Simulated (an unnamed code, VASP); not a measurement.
# TaC: VASP beside the unnamed code, part 2 of 2

One calculation is typed for both programs; each brings its own data sets. How far apart do they land? The structure shown is the end of the unnamed-code relaxation below.

VASP 6.6.1 and the unnamed code.

So far. Step 3 (VASP: single point, PBEsol, pair 1): The run ends at a pressure of 13.33 GPa.

### Step 6. VASP: single point, PBEsol, pair 2

Level of this step: PBEsol; plane waves and PAW (C, Ta_pv) (VASP).

The same cell, functional, mesh and smearing now go to VASP, with its own data sets.

File INCAR:

```
SYSTEM = TaC
PREC = Accurate
ENCUT = 600
EDIFF = 1E-06
NELM = 120
ISMEAR = 1
SIGMA = 0.2
LREAL = .FALSE.
ALGO = Normal
GGA = PS
NBANDS = 13
LASPH = .TRUE.
LORBIT = 11
LWAVE = .FALSE.
LCHARG = .FALSE.
ISIF = 2
GGA_COMPAT = .FALSE.
KPAR = 2
```

File POSCAR:

```
TaC
1.0
    0.0000000000      2.2222989189      2.1975638001
    2.2222989189      0.0000000000      2.1975638001
    2.2222989189      2.2222989189      0.0000000000
C Ta
1 1
Direct
    0.5000000000      0.5000000000      0.5000000000
    0.0000000000      0.0000000000      0.0000000000
```

File KPOINTS:

```
Automatic mesh
0
Gamma
16 16 16
0 0 0
```

The projector-augmented-wave data sets are C and Ta_pv (PBE family, release 64).

Run with:

```sh
mpirun -np 2 vasp_std
```

Numbers of over 12 decimals in the logs are rounded to 6 here.

The program printed:

```text
[banner, memory and clock lines left out]
running    2 mpi-ranks, on    1 nodes
[...]
[... a notice as in an earlier step ...]

 LDA part: xc-table for (Slater+PW92), standard interpolation
 POSCAR, INCAR and KPOINTS ok, starting setup
[...]
entering main loop
       N       E                     dE             d eps       ncg     rms          rms(c)
DAV:   1     0.872760010447E+02    0.87276E+02   -0.86888E+03  9082   0.127E+03
DAV:   2    -0.237343235142E+02   -0.11101E+03   -0.10594E+03 10974   0.319E+02
DAV:   3    -0.267460091086E+02   -0.30117E+01   -0.29818E+01 11132   0.467E+01
DAV:   4    -0.267676003558E+02   -0.21591E-01   -0.21555E-01 10149   0.423E+00
[...]
DAV:  10    -0.235200963365E+02    0.41811E-04   -0.72624E-04 11308   0.328E-01    0.403E-02
DAV:  11    -0.235200635414E+02    0.32795E-04   -0.61482E-05 10804   0.792E-02    0.893E-03
DAV:  12    -0.235200634421E+02    0.99235E-07   -0.78759E-06 10754   0.247E-02
   1 F= -.23520063E+02 E0= -.23520956E+02  d E =0.267824E-02
```

Hardware: 2 MPI ranks of Intel Xeon Platinum 8488C (Sapphire Rapids), shared host.

Parts of OUTCAR (step 6):

```text
  Total        0.1074473      0.1074473      1.2574393      0.0000000      0.0000000     -0.0000000
  in kB        7.9310347      7.9310347     92.8156440      0.0000000      0.0000000     -0.0000000
  external PRESSURE =      36.2259045 kB  Pullay stress =       0.0000000 kB

 POSITION                                       TOTAL-FORCE (eV/Angst)
 -----------------------------------------------------------------------------------
      2.22230      2.22230      2.19756         0.000000      0.000000     -0.000000
      0.00000      0.00000      0.00000         0.000000      0.000000      0.000000
 -----------------------------------------------------------------------------------
    total drift:                                0.000000      0.000000      0.000000

  FREE ENERGIE OF THE ION-ELECTRON SYSTEM (eV)
  ---------------------------------------------------
  free  energy   TOTEN  =       -23.5200634421 eV

  energy  without entropy=      -23.5227416832  energy(sigma->0) =      -23.52095619

[... 1 part as in an earlier step ...]

[... 2 further parts left out ...]
[key lines of the parts left out:]
E-fermi :   8.4068
```

The run ends at a pressure of 3.62 GPa.

### Step 7. Differences

What differs besides the data sets and the points named for the pairs above, as far as they apply: the data sets hold 17 valence electrons in the unnamed code (on its PAW soft_1 files) and 15 in VASP. Total energies have different zeros and are not compared.

The two programs side by side:

```tsv
quantity	unnamed code	VASP	difference
pressure (GPa)	2.82	3.62	-0.81
```

### Step 8. The unnamed code: relaxation, PBEsol

This run makes the geometry at which the two programs are then compared. The cell compared in this pair holds 21.54 Å³, against 21.71 Å³ for the pair before.

The structure compared here is the end of the unnamed-code relaxation.

File input.yaml:

```yaml
crystal:
  lattice:
    - [0.0, 2.2222989189, 2.175366186]
    - [2.2222989189, 0.0, 2.175366186]
    - [2.2222989189, 2.2222989189, 0.0]
  atoms:
    - { symbol: C, position: [0.5, 0.5, 0.5] }
    - { symbol: Ta, position: [0.0, 0.0, 0.0] }
  conventional_axes: [[-1, 1, 1], [1, -1, 1], [1, 1, -1]]
kpoints:
  mp_grid: { grid: [16, 16, 16] }
hamiltonian:
  xc: pbesol
  pseudopotentials: { kind: paw, paw: { folder: soft_1 }, xc_functional: pbe }
scf:
  occupations: { method: methfessel_paxton, width: 0.2 }
output:
  forces: true
  stress: true
  eigenvalues: true
relax:
  adjacent_minimum: "off"
  f_tol: 0.001
  max_steps: 60
  cell: { stress_tol: 0.01, fix: [c, angles] }
```

Run with:

```sh
dft run input.yaml --threads 4 --pin off --max-ram 10240MiB --backend cpu --events-out ev --progress --plain --runs-dir out
```

The program printed:

```text
[...]
Crystal: 2 atoms, lattice volume = 21.487 Å³
Basis set: ecut = 420 eV, 411 PW (Γ), exchange–correlation on 48×48×48 points (8 copies of the dense FFT grid, shifted against one another)
Bands: 13, of which v1, the nominal top of the filled ones, is band 9 counted from 1 (8 counted from 0)
Symmetry: 16 space group operations
[...]
k-points: 349 of 4096
[...]
k-point 348: bands = [... 5 lower, 15.5669, 15.9142, 18.4697, 18.4697, 23.0747, 24.6084, 24.6084, 27.6544]
--- Relaxed structure (3 steps of the walk, 3 accepted, 1 SCFs on fresh bases) ---
[...]
cell:  # Å, volume = 21.5409 Å³
    - [0, 2.225106, 2.175366186]
    - [2.225106, 0, 2.175366186]
    - [2.225106, 2.225106, 0]
  atoms:
    - { symbol: C, position: [0.5, 0.5, 0.5] }
    - { symbol: Ta, position: [0, 0, 0] }
[key lines of the parts left out:]
SCF converged after 4 iterations
Free energy (F): -10055.439155 eV
Fermi energy:    20.320983 eV
P = ⅓ Tr σ = 5.8803 GPa (58.803 kbar)
```

The job ended after 20 s (4 threads of Intel Xeon at 2.50GHz (Skylake/Cascade Lake), shared host; peak memory 0.44 GiB).

### Step 9. VASP: single point, PBEsol, pair 3

The same cell, functional, mesh and smearing now go to VASP, with its own data sets.

INCAR is that of step 6.

File POSCAR:

```
TaC
1.0
    0.0000000000      2.2251057973      2.1753661860
    2.2251057973      0.0000000000      2.1753661860
    2.2251057973      2.2251057973      0.0000000000
C Ta
1 1
Direct
    0.5000000000      0.5000000000      0.5000000000
    0.0000000000      0.0000000000      0.0000000000
```

KPOINTS is that of step 6.

Run with:

```sh
mpirun -np 2 vasp_std
```

The program printed:

```text
[... set-up lines as in an earlier step ...]
 entering main loop
       N       E                     dE             d eps       ncg     rms          rms(c)
DAV:   1     0.886096371841E+02    0.88610E+02   -0.86743E+03  9074   0.126E+03
DAV:   2    -0.236612236884E+02   -0.11227E+03   -0.10718E+03 10982   0.321E+02
DAV:   3    -0.267301182489E+02   -0.30689E+01   -0.30394E+01 11123   0.471E+01
DAV:   4    -0.267517333813E+02   -0.21615E-01   -0.21600E-01  9989   0.425E+00
[...]
DAV:  10    -0.235012269056E+02    0.42278E-04   -0.72469E-04 11283   0.328E-01    0.437E-02
DAV:  11    -0.235011964916E+02    0.30414E-04   -0.63970E-05 10839   0.819E-02    0.863E-03
DAV:  12    -0.235011965065E+02   -0.14911E-07   -0.60082E-06 10519   0.226E-02
   1 F= -.23501197E+02 E0= -.23501815E+02  d E =0.185504E-02
```

From OUTCAR (step 9):

```text
  Total        0.1082418      0.1082418      2.4928919      0.0000000      0.0000000     -0.0000000
  in kB        8.0508541      8.0508541    185.4173336      0.0000000      0.0000000     -0.0000000
  external PRESSURE =      67.1730140 kB  Pullay stress =       0.0000000 kB

 POSITION                                       TOTAL-FORCE (eV/Angst)
 -----------------------------------------------------------------------------------
      2.22511      2.22511      2.17537         0.000000     -0.000000     -0.000000
      0.00000      0.00000      0.00000         0.000000      0.000000      0.000000
 -----------------------------------------------------------------------------------
    total drift:                                0.000000      0.000000      0.000000

  FREE ENERGIE OF THE ION-ELECTRON SYSTEM (eV)
  ---------------------------------------------------
  free  energy   TOTEN  =       -23.5011965065 eV

  energy  without entropy=      -23.5030515506  energy(sigma->0) =      -23.50181485

[... 1 part as in an earlier step ...]

[... 2 further parts left out ...]
[key lines of the parts left out:]
E-fermi :   8.5070
```

The run ends at a pressure of 6.72 GPa.

### Step 10. Side by side

What differs besides the data sets and the points named for the pairs above, as far as they apply: the data sets hold 17 valence electrons in the unnamed code (on its PAW soft_1 files) and 15 in VASP. Total energies have different zeros and are not compared.

Both answers:

```tsv
quantity	unnamed code	VASP	difference
pressure (GPa)	5.88	6.72	-0.84
```

### Step 11. What came out

```
difference in pressure (single point, PBEsol, pair 1) : -0.90 GPa
difference in pressure (single point, PBEsol, pair 2) : -0.81 GPa
difference in pressure (single point, PBEsol, pair 3) : -0.84 GPa
```

In words: The difference in pressure is -0.90 GPa (single point, PBEsol, pair 1), within the 1 GPa picked in this series as the mark of a large difference. The data sets hold unlike numbers of valence electrons (17 in the unnamed code and 15 in VASP), so part of the differences may come from the potentials. 5 further pairs of this series are not shown here. How closely two codes agree says nothing of how well the functional describes the real material.

[Lines on the potential files, build, host, timing and source positions are cut from VASP's logs without a mark.]

[Logs are printed without paths, hosts, clocks, repeated set-up lines and the standing remarks that a program may print on its own settings, such as how far it seeks lower states.]

[Hosts, paths, dates, database ids (printed as entryN), source tags and the programs' standing remarks are cut or masked in the printed files.]

[VASP runs that did not converge can be left out without a line of their own.]
